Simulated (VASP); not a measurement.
# LuBi3 (Pm-3m) in VASP: single point with LDA

Aim: the single point of LuBi3 with LDA.

All numbers are computed with VASP 6.6.1; they aren't measurements. Logs are shortened: lines on timing, memory, paths and dates and some standing lists are left out, and cuts for length are marked.

## 1. The cell of the first run

Symmetry: Pm-3m, No. 221, cubic system. The conventional cell has a = 4.984 Å, b = 4.984 Å, c = 4.984 Å, α = 90.00°, β = 90.00°, γ = 90.00°. Lu (site symmetry m-3m) has 12 Bi at 3.52 Å within 4.6 Å. Bi (site symmetry 4/mmm) has 4 Lu at 3.52 Å and 8 Bi at 3.52 Å within 4.6 Å.

## 2. Single point, LDA

Contents of INCAR:

```
SYSTEM = LuBi3
  PREC = Accurate
  ENCUT = 600
  EDIFF = 1E-6
  ISMEAR = 1
  SIGMA = 0.1
  LREAL = .False.
  LASPH = .True.
  NELM = 120
  ALGO = Normal
  ISIF = 2
  LWAVE = .False.
  LCHARG = .False.
  GGA = CA
  NBANDS = 43
  GGA_COMPAT = .False.
```

Contents of KPOINTS:

```
regular mesh
0
Gamma
  5 5 5
  0 0 0
```

Contents of POSCAR:

```
LuBi3
1.0
    4.9839774104      0.0000000000      0.0000000000
    0.0000000000      4.9839774104      0.0000000000
    0.0000000000      0.0000000000      4.9839774104
Lu Bi
1 3
Direct
    0.0000000000      0.0000000000      0.0000000000
    0.0000000000      0.5000000000      0.5000000000
    0.5000000000      0.5000000000      0.0000000000
    0.5000000000      0.0000000000      0.5000000000
```

Potentials or basis: VASP PAW PBE potentials, release 64 (Lu, Bi_d).

On the command line:

```sh
cat potpaw_PBE.64/Lu/POTCAR potpaw_PBE.64/Bi_d/POTCAR > POTCAR
mpirun -np 1 vasp_std > vasp.out
```

OUTCAR:

```text
SYSTEM = LuBi3
   PREC = Accurate
   ENCUT = 600
   EDIFF = 1E-6
   ISMEAR = 1
   LREAL = .False.
   LASPH = .True.
   NELM = 120
   ISIF = 2
   GGA = CA

 ion  position               nearest neighbor table
   1  0.000  0.000  0.000-   2 3.52   3 3.52   4 3.52   2 3.52   4 3.52   2 3.52   3 3.52   2 3.52
                             3 3.52   4 3.52   4 3.52   3 3.52
   2  0.000  0.500  0.500-   1 3.52   3 3.52   4 3.52   1 3.52   3 3.52   1 3.52   4 3.52   1 3.52
                             3 3.52   4 3.52   3 3.52   4 3.52
   3  0.500  0.500  0.000-   1 3.52   2 3.52   4 3.52   2 3.52   4 3.52   1 3.52   4 3.52   4 3.52
                             1 3.52   2 3.52   2 3.52   1 3.52
   4  0.500  0.000  0.500-   1 3.52   2 3.52   3 3.52   1 3.52   3 3.52   2 3.52   3 3.52   3 3.52
                             1 3.52   2 3.52   1 3.52   2 3.52

  LATTYP: Found a simple cubic cell.
 ALAT       =     4.9839774104

  Lattice vectors:

 A1 = (   4.9839774104,   0.0000000000,   0.0000000000)
 A2 = (   0.0000000000,   4.9839774104,   0.0000000000)
 A3 = (   0.0000000000,   0.0000000000,   4.9839774104)

Analysis of symmetry for initial positions (statically):
=====================================================================
 Subroutine PRICEL returns:
 Original cell was already a primitive cell.

 Routine SETGRP: Setting up the symmetry group for a
 simple cubic supercell.

 Subroutine GETGRP returns: Found 48 space group operations
 (whereof 48 operations were pure point group operations)
 out of a pool of 48 trial point group operations.

The static configuration has the point symmetry O_h .

Analysis of symmetry for dynamics (positions and initial velocities):
=====================================================================
 Subroutine PRICEL returns:
 Original cell was already a primitive cell.

 Routine SETGRP: Setting up the symmetry group for a
 simple cubic supercell.

 Subroutine GETGRP returns: Found 48 space group operations
 (whereof 48 operations were pure point group operations)
 out of a pool of 48 trial point group operations.

The dynamic configuration has the point symmetry O_h .

 Subroutine INISYM returns: Found 48 space group operations
 (whereof 48 operations are pure point group operations),
 and found     1 'primitive' translations

----------------------------------------------------------------------------------------

                                     Primitive cell

  volume of cell :     123.8022

  direct lattice vectors                    reciprocal lattice vectors
     4.983977410  0.000000000  0.000000000     0.200642964  0.000000000  0.000000000
     0.000000000  4.983977410  0.000000000     0.000000000  0.200642964  0.000000000
     0.000000000  0.000000000  4.983977410     0.000000000  0.000000000  0.200642964

  length of vectors
     4.983977410  4.983977410  4.983977410     0.200642964  0.200642964  0.200642964

  position of ions in fractional coordinates (direct lattice)
     0.000000000  0.000000000  0.000000000
     0.000000000  0.500000000  0.500000000
     0.500000000  0.500000000  0.000000000
     0.500000000  0.000000000  0.500000000

  ion indices of the primitive-cell ions
   primitive index   ion index
                 1           1
                 2           2
                 3           3
                 4           4

----------------------------------------------------------------------------------------

 KPOINTS: regular mesh

Automatic generation of k-mesh.
 Grid dimensions read from file:
 generate k-points for:    5    5    5

 Generating k-lattice:

  Cartesian coordinates                     Fractional coordinates (reciprocal lattice)
     0.040128593  0.000000000  0.000000000     0.200000000  0.000000000  0.000000000
     0.000000000  0.040128593  0.000000000     0.000000000  0.200000000  0.000000000
     0.000000000  0.000000000  0.040128593     0.000000000  0.000000000  0.200000000

  Length of vectors
     0.040128593  0.040128593  0.040128593

  Shift w.r.t. Gamma in fractional coordinates (k-lattice)
     0.000000000  0.000000000  0.000000000

 Subroutine IBZKPT returns following result:
 ===========================================

 Found     10 irreducible k-points:

 Following reciprocal coordinates:
            Coordinates               Weight
  0.000000  0.000000  0.000000      1.000000
  0.200000  0.000000  0.000000      6.000000
  0.400000  0.000000  0.000000      6.000000
  0.200000  0.200000  0.000000     12.000000
  0.400000  0.200000  0.000000     24.000000
  0.400000  0.400000  0.000000     12.000000
  0.200000  0.200000  0.200000      8.000000
  0.400000  0.200000  0.200000     24.000000
  0.400000  0.400000  0.200000     24.000000
  0.400000  0.400000  0.400000      8.000000
   k-points           NKPTS =     10   k-points in BZ     NKDIM =     10   number of bands    NBANDS=     43
   number of dos      NEDOS =    301   number of ions     NIONS =      4
   total plane-waves  NPLWV =  64000
   dimension x,y,z NGX =    40 NGY =   40 NGZ =   40
   dimension x,y,z NGXF=    80 NGYF=   80 NGZF=   80
   ions per type =               1   3
   NGX,Y,Z   is equivalent  to a cutoff of  13.34, 13.34, 13.34 a.u.
   NGXF,Y,Z  is equivalent  to a cutoff of  26.68, 26.68, 26.68 a.u.
 SYSTEM =  LuBi3
   PREC   = accura    normal or accurate (medium, high low for compatibility)
   ISTART =      0    job   : 0-new  1-cont  2-samecut
   ICHARG =      2    charge: 1-file 2-atom 10-const
   ISPIN  =      1    spin polarized calculation?
   LNONCOLLINEAR =      F non collinear calculations
   LSORBIT =      F    spin-orbit coupling
   LASPH  =      T    aspherical Exc in radial PAW
   ENCUT  =  600.0 eV  44.10 Ry    6.64 a.u.   9.95  9.95  9.95*2*pi/ulx,y,z
   NELM   =    120;   NELMIN=  2; NELMDL= -5     # of ELM steps
   EDIFF  = 0.1E-05   stopping-criterion for ELM
   LREAL  =      F    real-space projection
   EDIFFG = 0.1E-04   stopping-criterion for IOM
   NSW    =      0    number of steps for IOM
   IBRION =     -1    ionic relax: 0-MD 1-quasi-New 2-CG
   NFREE  =      0    steps in history (QN), initial steepest desc. (CG)
   ISIF   =      2    stress and relaxation
   ISYM   =      2    0-nonsym 1-usesym 2-fastsym
   POTIM  = 0.5000    time-step for ionic-motion
   TEBEG  =    0.0;   TEEND  =   0.0 temperature during run
   PSTRESS=    0.0 pullay stress
   NELECT =      70.0000    total number of electrons
   NUPDOWN=      -1.0000    fix difference up-down
   EMIN   =  10.00;   EMAX   =-10.00  energy-range for DOS
   EFERMI =   0.00;   METHOD = LEGACY
   ISMEAR =     1;   SIGMA  =   0.10  broadening in eV -4-tet -1-fermi 0-gaus
   EFERMI_NEDOS =   21; number of points for ismear=-14 and -15
   IALGO  =     38    algorithm
   IMIX   =      4    mixing-type and parameters
     AMIX     =   0.40;   BMIX     =  1.00
     AMIX_MAG =   1.60;   BMIX_MAG =  1.00
  volume/ion in A,a.u.               =      30.95       208.86
  Fermi-wavevector in a.u.,A,eV,Ry     =   1.353728  2.558175 24.933762  1.832580
  Thomas-Fermi vector in A             =   2.480959
   LORBIT       =      0    0 simple, 1 ext, 2 COOP (PROOUT), +10 PAW based schemes
   GGA     = CA    functional components
   LHFCALC =     F    Hartree Fock is set to
   AEXX    =    0.0000 exact exchange contribution
   IVDW    =     0    specifies the selected vdW correction
   LEPSILON=     F    determine dielectric tensor
   LRPA    =     F    only Hartree local field effects (RPA)
 non-spin polarized calculation
 Methfessel and Paxton  Order N= 1 SIGMA  =   0.10
  energy-cutoff  :      600.00
  volume of cell :      123.80
 maximum number of plane-waves:      4154
 NGX is ok and might be reduce to    40
   NGX = 19   NGY = 19   NGZ = 19

 number of electron      69.9999996 magnetization

 Free energy of the ion-electron system (eV)
  ---------------------------------------------------
  ext. energy  EPLUGINS =         0.00000000
  ---------------------------------------------------
  free energy    TOTEN  =       -19.78250291 eV

  energy without entropy =      -19.78233696  energy(sigma->0) =      -19.78244759

 E-fermi :   6.4381     XC(G=0): -10.5759

 val. band max:        6.2793937119   @ k =   0.2000   0.2000   0.0000
 cond. band min:       6.4837119375   @ k =   0.4000   0.2000   0.0000
 fundamental gap:      0.2043182256
 Fermi energy:         6.4380740363

 k-point     1 :       0.0000    0.0000    0.0000
  band No.  band energies     occupation
      1     -50.8232      2.00000
      2     -21.6256      2.00000
      3     -21.6256      2.00000
      4     -21.6256      2.00000
      5     -16.3636      2.00000
      6     -16.3636      2.00000
[... 35 lines left out ...]
     42       8.9140      0.00000
     43       8.9140      0.00000

 k-point     2 :       0.2000    0.0000    0.0000
  band No.  band energies     occupation
      1     -50.8232      2.00000
      2     -21.6277      2.00000
      3     -21.6258      2.00000
      4     -21.6258      2.00000
      5     -16.3616      2.00000
      6     -16.3437      2.00000
[... 35 lines left out ...]
     42       8.8691      0.00000
     43       8.8694      0.00000

 k-point     3 :       0.4000    0.0000    0.0000
  band No.  band energies     occupation
      1     -50.8232      2.00000
      2     -21.6310      2.00000
      3     -21.6263      2.00000
      4     -21.6263      2.00000
      5     -16.3581      2.00000
      6     -16.3169      2.00000
[... 35 lines left out ...]
     42      10.4884      0.00000
     43      10.6455      0.00000

 k-point     4 :       0.2000    0.2000    0.0000
  band No.  band energies     occupation
      1     -50.8232      2.00000
      2     -21.6281      2.00000
      3     -21.6272      2.00000
      4     -21.6261      2.00000
      5     -16.3462      2.00000
      6     -16.3401      2.00000
[... 219 lines left out ...]
     42       9.5339      0.00000
     43      10.3963      0.00000

 k-point     9 :       0.4000    0.4000    0.2000
  band No.  band energies     occupation
      1     -50.8231      2.00000
      2     -21.6299      2.00000
      3     -21.6295      2.00000
      4     -21.6277      2.00000
      5     -16.3176      2.00000
      6     -16.3007      2.00000
[... 35 lines left out ...]
     42       9.8096      0.00000
     43      10.6743      0.00000

 k-point    10 :       0.4000    0.4000    0.4000
  band No.  band energies     occupation
      1     -50.8231      2.00000
      2     -21.6294      2.00000
      3     -21.6289      2.00000
      4     -21.6289      2.00000
      5     -16.3197      2.00000
      6     -16.3072      2.00000
[... 35 lines left out ...]
     42       9.3795      0.00000
     43      10.4875      0.00000

------------------------ aborting loop because EDIFF is reached ----------------------------------------

  FORCE on cell =-STRESS in cart. coord.  units (eV):
  Direction    XX          YY          ZZ          XY          YZ          ZX
  --------------------------------------------------------------------------------------
  -------------------------------------------------------------------------------------
  Total       -4.1995598     -4.1995598     -4.1995598      0.0000000      0.0000000     -0.0000000
  in kB      -54.3483242    -54.3483242    -54.3483242      0.0000000      0.0000000     -0.0000000
  external PRESSURE =     -54.3483242 kB  Pullay stress =       0.0000000 kB

 VOLUME and BASIS-vectors are now :
 -----------------------------------------------------------------------------
  energy-cutoff  :      600.00
  volume of cell :      123.80
      direct lattice vectors                 reciprocal lattice vectors
     4.983977410  0.000000000  0.000000000     0.200642964  0.000000000  0.000000000
     0.000000000  4.983977410  0.000000000     0.000000000  0.200642964  0.000000000
     0.000000000  0.000000000  4.983977410     0.000000000  0.000000000  0.200642964

 POSITION                                       TOTAL-FORCE (eV/Angst)
 -----------------------------------------------------------------------------------
      0.00000      0.00000      0.00000         0.000000      0.000000      0.000000
      0.00000      2.49199      2.49199         0.000000      0.000000      0.000000
      2.49199      2.49199      0.00000         0.000000      0.000000      0.000000
      2.49199      0.00000      2.49199         0.000000      0.000000      0.000000
 -----------------------------------------------------------------------------------
    total drift:                               -0.000000     -0.000000     -0.000000

  FREE ENERGIE OF THE ION-ELECTRON SYSTEM (eV)
  ---------------------------------------------------
  free  energy   TOTEN  =       -19.7825029111 eV

  energy  without entropy=      -19.7823369563  energy(sigma->0) =      -19.78244759
```

Wall time 94 s (1 thread of Intel Xeon 8481C, shared host); peak memory 0.23 GiB.

Results:

```
Free energy            : -19.7825 eV
Pressure               : -5.4 GPa
Band gap on the k mesh : zero (bands 35 and 36 overlap by 1.69 eV)
```

Levels at points of the mesh, in eV from the Fermi level:
| k point | band 32 | band 33 | band 34 | band 35 | band 36 | band 37 | band 38 | band 39 |
| --- | --- | --- | --- | --- | --- | --- | --- | --- |
| (0.00, 0.00, 0.00) | -3.77 | -0.40 | 0.36 | 0.36 | 0.36 | 0.89 | 0.89 | 1.23 |

Caveat: the cell stands under tension; the PAW data sets were made with another functional, which shifts forces and pressure a little; spin-orbit coupling is left out, which moves the levels of the heavy elements.

The gap in the log of VASP goes by the Fermi energy; the results here count the filled bands.